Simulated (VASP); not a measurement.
# Ba3SnS4 (Pm-3m) in VASP: single point with PBEsol

Aim: the single point of Ba3SnS4 with PBEsol.

Everything below comes from runs of VASP 6.6.1. Logs are shortened: lines on timing, memory, paths and dates and some standing lists are left out, and cuts for length are marked.

## (1) The cell of the first run

Symmetry: Pm-3m, No. 221, cubic system. The conventional cell has a = 6.333 Å, b = 6.333 Å, c = 6.333 Å, α = 90.00°, β = 90.00°, γ = 90.00°. Within 4.2 Å of Ba (site symmetry 4/mmm) lie 6 S at 3.17 Å. Within 4.2 Å of Sn (site symmetry m-3m) lie 6 S at 3.17 Å. Within 4.2 Å of S (site symmetry m-3m) lie 6 Ba at 3.17 Å. S (site symmetry 4/mmm) has 4 Ba at 3.17 Å and 2 Sn at 3.17 Å within 4.2 Å.

## (2) Single point, PBEsol

INCAR

```
SYSTEM = Ba3SnS4
ALGO = Normal
EDIFF = 1E-6
ENCUT = 520
GGA = PS
ISIF = 2
ISMEAR = 0
LASPH = .True.
LCHARG = .False.
LREAL = .False.
LWAVE = .False.
NBANDS = 44
NELM = 100
PREC = Accurate
SIGMA = 0.01
```

KPOINTS

```
k-points
0
Gamma
  3 3 3
  0 0 0
```

POSCAR

```
Ba3SnS4
1.0
    6.3325770000      0.0000000000      0.0000000000
    0.0000000000      6.3325770000      0.0000000000
    0.0000000000      0.0000000000      6.3325770000
Ba Sn S
3 1 4
Direct
    0.0000000000      0.0000000000      0.5000000000
    0.0000000000      0.5000000000      0.0000000000
    0.5000000000      0.0000000000      0.0000000000
    0.5000000000      0.5000000000      0.5000000000
    0.0000000000      0.0000000000      0.0000000000
    0.5000000000      0.5000000000      0.0000000000
    0.5000000000      0.0000000000      0.5000000000
    0.0000000000      0.5000000000      0.5000000000
```

Potentials or basis: VASP PAW PBE potentials, release 64 (Ba_sv, Sn_d, S).

Command:

```bash
cat potpaw_PBE.64/Ba_sv/POTCAR potpaw_PBE.64/Sn_d/POTCAR potpaw_PBE.64/S/POTCAR > POTCAR
mpirun -np 1 vasp_std > vasp.out
```

OUTCAR:

```text
SYSTEM = Ba3SnS4
   EDIFF = 1E-6
   ENCUT = 520
   GGA = PS
   ISIF = 2
   ISMEAR = 0
   LASPH = .True.
   LREAL = .False.
   NELM = 100
   PREC = Accurate

 ion  position               nearest neighbor table
   1  0.000  0.000  0.500-   5 3.17   7 3.17   8 3.17   5 3.17   8 3.17   7 3.17   3 4.48   3 4.48
                             2 4.48   2 4.48   2 4.48   3 4.48   2 4.48   3 4.48
   2  0.000  0.500  0.000-   5 3.17   6 3.17   8 3.17   8 3.17   5 3.17   6 3.17   3 4.48   1 4.48
                             3 4.48   1 4.48   1 4.48   3 4.48   1 4.48   3 4.48
   3  0.500  0.000  0.000-   5 3.17   6 3.17   7 3.17   7 3.17   6 3.17   5 3.17   2 4.48   2 4.48
                             1 4.48   1 4.48   2 4.48   1 4.48   1 4.48   2 4.48
   4  0.500  0.500  0.500-   6 3.17   7 3.17   8 3.17   6 3.17   7 3.17   8 3.17
   5  0.000  0.000  0.000-   1 3.17   2 3.17   3 3.17   1 3.17   2 3.17   3 3.17
   6  0.500  0.500  0.000-   2 3.17   3 3.17   4 3.17   4 3.17   3 3.17   2 3.17
   7  0.500  0.000  0.500-   1 3.17   3 3.17   4 3.17   3 3.17   4 3.17   1 3.17
   8  0.000  0.500  0.500-   1 3.17   2 3.17   4 3.17   2 3.17   1 3.17   4 3.17

  LATTYP: Found a simple cubic cell.
 ALAT       =     6.3325770000

  Lattice vectors:

 A1 = (   6.3325770000,   0.0000000000,   0.0000000000)
 A2 = (   0.0000000000,   6.3325770000,   0.0000000000)
 A3 = (   0.0000000000,   0.0000000000,   6.3325770000)

Analysis of symmetry for initial positions (statically):
=====================================================================
 Subroutine PRICEL returns:
 Original cell was already a primitive cell.

 Routine SETGRP: Setting up the symmetry group for a
 simple cubic supercell.

 Subroutine GETGRP returns: Found 48 space group operations
 (whereof 48 operations were pure point group operations)
 out of a pool of 48 trial point group operations.

The static configuration has the point symmetry O_h .

Analysis of symmetry for dynamics (positions and initial velocities):
=====================================================================
 Subroutine PRICEL returns:
 Original cell was already a primitive cell.

 Routine SETGRP: Setting up the symmetry group for a
 simple cubic supercell.

 Subroutine GETGRP returns: Found 48 space group operations
 (whereof 48 operations were pure point group operations)
 out of a pool of 48 trial point group operations.

The dynamic configuration has the point symmetry O_h .

 Subroutine INISYM returns: Found 48 space group operations
 (whereof 48 operations are pure point group operations),
 and found     1 'primitive' translations

[... 93 lines left out ...]
   POTIM  = 0.5000    time-step for ionic-motion
   TEBEG  =    0.0;   TEEND  =   0.0 temperature during run
   PSTRESS=    0.0 pullay stress
   NELECT =      68.0000    total number of electrons
   NUPDOWN=      -1.0000    fix difference up-down
   EMIN   =  10.00;   EMAX   =-10.00  energy-range for DOS
   EFERMI =   0.00;   METHOD = LEGACY
   ISMEAR =     0;   SIGMA  =   0.01  broadening in eV -4-tet -1-fermi 0-gaus
   EFERMI_NEDOS =   21; number of points for ismear=-14 and -15
   IALGO  =     38    algorithm
   IMIX   =      4    mixing-type and parameters
     AMIX     =   0.40;   BMIX     =  1.00
     AMIX_MAG =   1.60;   BMIX_MAG =  1.00
  volume/ion in A,a.u.               =      31.74       214.21
  Fermi-wavevector in a.u.,A,eV,Ry     =   1.055190  1.994020 15.149079  1.113426
  Thomas-Fermi vector in A             =   2.190379
   LORBIT       =      0    0 simple, 1 ext, 2 COOP (PROOUT), +10 PAW based schemes
   GGA     = PS    functional components
   LHFCALC =     F    Hartree Fock is set to
   AEXX    =    0.0000 exact exchange contribution
   IVDW    =     0    specifies the selected vdW correction
   LEPSILON=     F    determine dielectric tensor
   LRPA    =     F    only Hartree local field effects (RPA)
 non-spin polarized calculation
 Gauss-broadening in eV      SIGMA  =   0.01
  energy-cutoff  :      520.00
  volume of cell :      253.95
 maximum number of plane-waves:      6859
 NGX is ok and might be reduce to    48
   NGX = 23   NGY = 23   NGZ = 23

 number of electron      68.0000013 magnetization

 Free energy of the ion-electron system (eV)
  ---------------------------------------------------
  ext. energy  EPLUGINS =         0.00000000
  ---------------------------------------------------
  free energy    TOTEN  =       -41.36479775 eV

  energy without entropy =      -41.36479775  energy(sigma->0) =      -41.36479775

 E-fermi :   1.7936     XC(G=0):  -8.9107

 val. band max:        1.7436635468   @ k =   0.0000   0.0000   0.0000
 cond. band min:       4.1212216459   @ k =   0.0000   0.0000   0.0000
 fundamental gap:      2.3775580991
 Fermi energy:         1.7936286265

 k-point     1 :       0.0000    0.0000    0.0000
  band No.  band energies     occupation
      1     -24.1789      2.00000
      2     -24.1285      2.00000
      3     -24.1285      2.00000
      4     -18.8112      2.00000
      5     -18.8112      2.00000
      6     -18.8112      2.00000
[... 177 lines left out ...]
     43       7.5998      0.00000
     44       7.9289      0.00000

------------------------ aborting loop because EDIFF is reached ----------------------------------------

  FORCE on cell =-STRESS in cart. coord.  units (eV):
  Direction    XX          YY          ZZ          XY          YZ          ZX
  --------------------------------------------------------------------------------------
  -------------------------------------------------------------------------------------
  Total       -3.4483572     -3.4483572     -3.4483572      0.0000000      0.0000000      0.0000000
  in kB      -21.7561173    -21.7561173    -21.7561173      0.0000000      0.0000000      0.0000000
  external PRESSURE =     -21.7561173 kB  Pullay stress =       0.0000000 kB

 VOLUME and BASIS-vectors are now :
 -----------------------------------------------------------------------------
  energy-cutoff  :      520.00
  volume of cell :      253.95
      direct lattice vectors                 reciprocal lattice vectors
     6.332577000  0.000000000  0.000000000     0.157913595  0.000000000  0.000000000
     0.000000000  6.332577000  0.000000000     0.000000000  0.157913595  0.000000000
     0.000000000  0.000000000  6.332577000     0.000000000  0.000000000  0.157913595

 POSITION                                       TOTAL-FORCE (eV/Angst)
 -----------------------------------------------------------------------------------
      0.00000      0.00000      3.16629         0.000000      0.000000      0.000000
      0.00000      3.16629      0.00000         0.000000      0.000000      0.000000
      3.16629      0.00000      0.00000         0.000000      0.000000      0.000000
      3.16629      3.16629      3.16629         0.000000      0.000000      0.000000
      0.00000      0.00000      0.00000         0.000000      0.000000      0.000000
      3.16629      3.16629      0.00000         0.000000      0.000000      0.000000
      3.16629      0.00000      3.16629         0.000000      0.000000      0.000000
      0.00000      3.16629      3.16629         0.000000      0.000000      0.000000
 -----------------------------------------------------------------------------------
    total drift:                                0.000000      0.000000      0.000000

  FREE ENERGIE OF THE ION-ELECTRON SYSTEM (eV)
  ---------------------------------------------------
  free  energy   TOTEN  =       -41.3647977541 eV

  energy  without entropy=      -41.3647977541  energy(sigma->0) =      -41.36479775
```

OSZICAR:

```text
N       E                     dE             d eps       ncg     rms          rms(c)
DAV:   1     0.586817769638E+03    0.58682E+03   -0.28990E+04   352   0.146E+03
DAV:   2     0.450653711229E+02   -0.54175E+03   -0.51837E+03   408   0.331E+02
DAV:   3    -0.381378308993E+02   -0.83203E+02   -0.79923E+02   444   0.136E+02
DAV:   4    -0.435456784015E+02   -0.54078E+01   -0.53801E+01   520   0.325E+01
DAV:   5    -0.437428160805E+02   -0.19714E+00   -0.19699E+00   504   0.573E+00    0.918E+00
DAV:   6    -0.415190824037E+02    0.22237E+01   -0.56694E+00   432   0.809E+00    0.585E+00
DAV:   7    -0.413832463530E+02    0.13584E+00   -0.11797E+00   504   0.344E+00    0.342E+00
DAV:   8    -0.413618287908E+02    0.21418E-01   -0.17531E-01   436   0.170E+00    0.110E+00
DAV:   9    -0.413636724504E+02   -0.18437E-02   -0.31447E-02   448   0.747E-01    0.334E-01
DAV:  10    -0.413644374706E+02   -0.76502E-03   -0.44030E-03   420   0.275E-01    0.138E-01
DAV:  11    -0.413647697090E+02   -0.33224E-03   -0.11731E-03   408   0.151E-01    0.612E-02
DAV:  12    -0.413647864205E+02   -0.16712E-04   -0.30534E-04   500   0.573E-02    0.409E-02
DAV:  13    -0.413647971476E+02   -0.10727E-04   -0.28950E-05   416   0.218E-02    0.784E-03
DAV:  14    -0.413647977541E+02   -0.60647E-06   -0.57574E-06   444   0.937E-03
   1 F= -.41364798E+02 E0= -.41364798E+02  d E =-.901531E-14
```

stdout:

```text
POSCAR found type information on POSCAR BaSnS
 POSCAR found :  3 types and       8 ions
 scaLAPACK will be used
 -----------------------------------------------------------------------------
|                                                                             |
|                                                                             |
|     You enforced a specific xc type in the INCAR file but a different       |
|     I HOPE YOU KNOW WHAT YOU ARE DOING!                                     |
|                                                                             |
 -----------------------------------------------------------------------------

 LDA part: xc-table for (Slater+PW92), standard interpolation
 POSCAR, INCAR and KPOINTS ok, starting setup
 FFT: planning ... GRIDC
 FFT: planning ... GRID_SOFT
 FFT: planning ... GRID
 WAVECAR not read
 entering main loop
```

Wall time 25 s (1 thread of Intel Xeon 6975P-C (Granite Rapids), shared host); peak memory 0.33 GiB.

What came out:

```yaml
Free_energy: -41.3648 eV
Pressure: -2.2 GPa
Band_gap_on_the_k_mesh: 2.38 eV
```

Levels at points of the mesh, in eV from the valence-band top:
| k point | band 31 | band 32 | band 33 | band 34 | band 35 | band 36 | band 37 | band 38 |
| --- | --- | --- | --- | --- | --- | --- | --- | --- |
| (0.00, 0.00, 0.00) | -0.16 | 0.00 | 0.00 | 0.00 | 2.38 | 2.38 | 2.38 | 4.16 |

Caveat: the PAW data sets were made with another functional, which shifts forces and pressure a little; spin-orbit coupling is left out, which moves the levels of the heavy elements; an odd mesh through Γ misses points on the zone boundary, where band edges can lie.
